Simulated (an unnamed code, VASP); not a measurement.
# Cross-check of B26P27 (V_B) between VASP and the unnamed code, part 2 of 2

Wanted: the spread between two codes on one cell, functional and k mesh. Of the first pair: The structure shown is the start of the unnamed-code relaxation below; VASP solves that cell, so the two are compared at the walk's first step.

VASP 6.6.1 and the unnamed code.

So far. Step 3 (VASP: single point, r2SCAN, start cell, pair 1): The run ends at a pressure of 11.12 GPa, with forces up to 2.3 eV/Å.

## 6. VASP: single point, r2SCAN, relaxed atoms in a fixed cell, pair 2

Level of this step: r2SCAN, spin-polarised from a ferromagnetic start; plane waves and PAW (B, P) (VASP).

The same cell, functional and mesh now go to VASP, with its own data sets.

Contents of INCAR:

```
SYSTEM = B26P27
PREC = Accurate
ENCUT = 460
EDIFF = 1E-06
NELM = 200
ISMEAR = 0
SIGMA = 0.01
LREAL = Auto
ALGO = Normal
METAGGA = R2SCAN
LASPH = .TRUE.
NELECT = 214
NBANDS = 144
ISPIN = 2
MAGMOM = 0 0 0.02 0 0.02 0.02 0 0 0 0 -0 -0 0.02 -0 0.02 0 0 0.02 0.02 -0 0.02 0.02 0.02 0 0.02 0.02 0.02 0.02 0 0 0 0 0 0.02 0 0.02 0.12 0.12 0 0.12 0 0.02 0.02 0 0 0.12 0 0 0 0 0 0 0
LORBIT = 11
LWAVE = .FALSE.
LCHARG = .FALSE.
ISIF = 2
ISYM = 0
NUPDOWN = 2
GGA_COMPAT = .FALSE.
LMIXTAU = .TRUE.
KPAR = 4
```

Contents of POSCAR:

```
B26P27
1.0
    0.0000000000      6.7024878900      6.7024878900
    6.7024878900      0.0000000000      6.7024878900
    6.7024878900      6.7024878900      0.0000000000
B P
26 27
Direct
    0.9993330335      0.9997100192      0.0007797232
    0.9993773625      0.9997190276      0.3345543094
    0.9986740848      0.0014560375      0.6671462136
    0.9996728322      0.3323232211      0.0011039726
    0.9986465152      0.3323102736      0.3363173437
    0.9987377225      0.3321844358      0.6670232602
    0.9996680080      0.6662936318      0.0011290182
    0.9993247092      0.6659503329      0.3345438689
    0.9996507198      0.6662763435      0.6671516543
    0.3331050599      0.9997306836      0.0008285831
    0.3330291686      0.9996547923      0.3344710163
    0.3330727746      0.9996983982      0.6673968525
    0.3348375467      0.3323275210      0.0001186867
    0.3330573603      0.3325779321      0.3345192452
    0.3349316894      0.3322629468      0.6670716873
    0.3330843955      0.6659586572      0.0007797232
    0.3330934039      0.6660029862      0.3345543094
    0.3348304137      0.6652997085      0.6671462136
    0.6657018974      0.0014631705      0.0001186867
    0.6659523083      0.9996829840      0.3345192452
    0.6656373230      0.0015573131      0.6670716873
    0.6655728038      0.3321984275      0.0002161969
    0.6656296051      0.3322552288      0.3363437729
    0.6656975974      0.6662984559      0.0011039726
    0.6656846498      0.6652721390      0.3363173437
    0.6655588121      0.6653633462      0.6670232602
    0.2493719406      0.2497228756      0.2508480652
    0.2492433097      0.2498302070      0.5846504905
    0.2499806429      0.2499837178      0.9171691178
    0.2495669678      0.5827587684      0.2510209629
    0.2499578332      0.5823567626      0.5848043088
    0.2499646486      0.5823593281      0.9171802464
    0.2496117765      0.9162374002      0.2510644570
    0.2493939752      0.9160195989      0.5845384712
    0.2495754568      0.9162010805      0.9175799782
    0.5831977518      0.2498233756      0.2506973486
    0.5844027724      0.2510283962      0.5857754143
    0.5846805257      0.2513061494      0.9121453379
    0.5833479040      0.5823544032      0.2514126769
    0.5846610774      0.5772710014      0.5861483900
    0.5833428772      0.5822675105      0.9170893997
    0.5830972519      0.9159975644      0.2508480652
    0.5832045832      0.9158689334      0.5846504905
    0.5833580940      0.9166062667      0.9171691178
    0.9157287794      0.2499735277      0.2514126769
    0.9106453777      0.2512867010      0.5861483900
    0.9156418868      0.2499685009      0.9170893997
    0.9157210484      0.5823466721      0.2514296576
    0.9156244856      0.5822501093      0.5848039145
    0.9161644962      0.5827901199      0.9176176413
    0.9161331447      0.9161925914      0.2510209629
    0.9157311388      0.9165834570      0.5848043088
    0.9157337044      0.9165902724      0.9171802464
```

Contents of KPOINTS:

```
Points of the shifted mesh
8
Reciprocal
 0.2500000000  0.2500000000  0.2500000000 1
 0.2500000000  0.2500000000  0.7500000000 1
 0.2500000000  0.7500000000  0.2500000000 1
 0.2500000000  0.7500000000  0.7500000000 1
 0.7500000000  0.2500000000  0.2500000000 1
 0.7500000000  0.2500000000  0.7500000000 1
 0.7500000000  0.7500000000  0.2500000000 1
 0.7500000000  0.7500000000  0.7500000000 1
```

Potentials, in the order of the species: B and P (PBE family, release 64).

Run with:

```
> mpirun -np 8 vasp_std
```

The program printed:

```text
[banner, memory and clock lines left out]
running    8 mpi-ranks, on    1 nodes
[...]
[... a notice as in an earlier step ...]

 [... a notice as in an earlier step ...]

 LDA part: xc-table for (None), standard interpolation
 POSCAR, INCAR and KPOINTS ok, starting setup
[...]
entering main loop
       N       E                     dE             d eps       ncg     rms          rms(c)
DAV:   1     0.547003035218E+03    0.54700E+03   -0.91389E+04  4608   0.125E+03
DAV:   2    -0.433372992306E+03   -0.98038E+03   -0.92717E+03  5568   0.226E+02
DAV:   3    -0.497392468317E+03   -0.64019E+02   -0.62968E+02  5688   0.542E+01
DAV:   4    -0.498831566367E+03   -0.14391E+01   -0.14273E+01  5728   0.858E+00
DAV:   5    -0.498870411041E+03   -0.38845E-01   -0.38732E-01  5680   0.124E+00BRMIX: very serious problems
 the old and the new charge density differ
 old charge density:   213.00000 new  214.00000
BRMIX: very serious problems
 the old and the new charge density differ
 old charge density:   213.00000 new  214.00000
BRMIX: very serious problems
 the old and the new charge density differ
 old charge density:   213.00000 new  214.00000
BRMIX: very serious problems
 the old and the new charge density differ
 old charge density:   213.00000 new  214.00000
    0.433E+01
DAV:   6    -0.467516064605E+03    0.31354E+02   -0.32304E+01  5104   0.125E+01    0.262E+01
DAV:   7    -0.439520909442E+03    0.27995E+02   -0.69679E+00  5672   0.628E+00    0.597E+00
DAV:   8    -0.445492956670E+03   -0.59720E+01   -0.10038E+01  4984   0.795E+00    0.295E+00
DAV:   9    -0.446853029599E+03   -0.13601E+01   -0.86843E-01  5408   0.271E+00    0.143E+00
[...]
DAV:  18    -0.447059955456E+03   -0.13396E-05   -0.62183E-07  2920   0.254E-03    0.399E-03
DAV:  19    -0.447059960731E+03   -0.52751E-05   -0.25550E-06  3416   0.537E-03    0.211E-03
DAV:  20    -0.447059961139E+03   -0.40781E-06   -0.20563E-07  2688   0.133E-03
   1 F= -.44705996E+03 E0= -.44705996E+03  d E =-.544535E-18  mag=     2.0000
```

OUTCAR, selected parts (step 6):

```text
  FREE ENERGIE OF THE ION-ELECTRON SYSTEM (eV)
  ---------------------------------------------------
  free  energy   TOTEN  =      -447.0599611387 eV

  energy  without entropy=     -447.0599611387  energy(sigma->0) =     -447.05996114

 magnetization (x)
# of ion       s       p       d       tot
------------------------------------------
    1       -0.000   0.000   0.000   0.000
    2       -0.000   0.000   0.000   0.000
    3        0.002   0.020   0.000   0.021
    4        0.000   0.003   0.000   0.003
    5        0.002   0.020   0.000   0.021
    6        0.002   0.015   0.000   0.017
    7        0.000   0.003   0.000   0.003
    8       -0.000   0.000   0.000   0.000
    9        0.000   0.003   0.000   0.003
   10       -0.000   0.000   0.000   0.000
   11       -0.000  -0.001   0.000  -0.001
   12       -0.000  -0.000   0.000  -0.001
   13        0.002   0.020   0.000   0.021
[...]
--------------------------------------------------
tot          0.146   1.054   0.000   1.200

[... 1 part as in an earlier step ...]
```

The run ends at a pressure of 10.34 GPa, with forces up to 0.060 eV/Å.

## 7. Side by side

What differs besides the data sets and the points named for the pairs above, as far as they apply: site moments are counted in spheres of each program's own size. Total energies have different zeros and are not compared.

Compared:

```csv
quantity,unnamed code,VASP,difference
"total moment, fixed by the input (μB)",2.00,2.00,0.00
moment on P38 (μB),0.12,0.18,-0.06
moment on P46 (μB),0.12,0.18,-0.06
moment on P40 (μB),0.12,0.18,-0.06
moment on P37 (μB),0.12,0.18,-0.06
```

The largest component of a force difference here is 33 meV/Å. The cell carries a charge of -1 e against a uniform background, so its pressure also hangs on how the neutralising background is counted, and in a defect's cell a gap may be the spacing between its levels.

## 8. Outcome

- r.m.s. force difference (single point, r2SCAN, start cell, pair 1): 1.2 % of the r.m.s. force
- difference in moment on P38 (single point, r2SCAN, relaxed atoms in a fixed cell, pair 2): -0.062 μB
- r.m.s. force difference (single point, r2SCAN, relaxed atoms in a fixed cell, pair 2): 9.1 meV/Å

In words: The r.m.s. force difference is 9.1 meV/Å (single point, r2SCAN, relaxed atoms in a fixed cell, pair 2), within the 12 meV/Å picked in this series as the mark of a large difference. How closely two codes agree says nothing of how well the functional describes the real material.

[Lines on the potential files, build, host, timing and source positions are cut from VASP's logs without a mark.]

[Logs are printed without paths, hosts, clocks, repeated set-up lines and the standing remarks that a program may print on its own settings, such as how far it seeks lower states.]

[Hosts, paths, dates, database ids (printed as entryN), source tags and the programs' standing remarks are cut or masked in the printed files.]

[VASP runs that did not converge can be left out without a line of their own.]
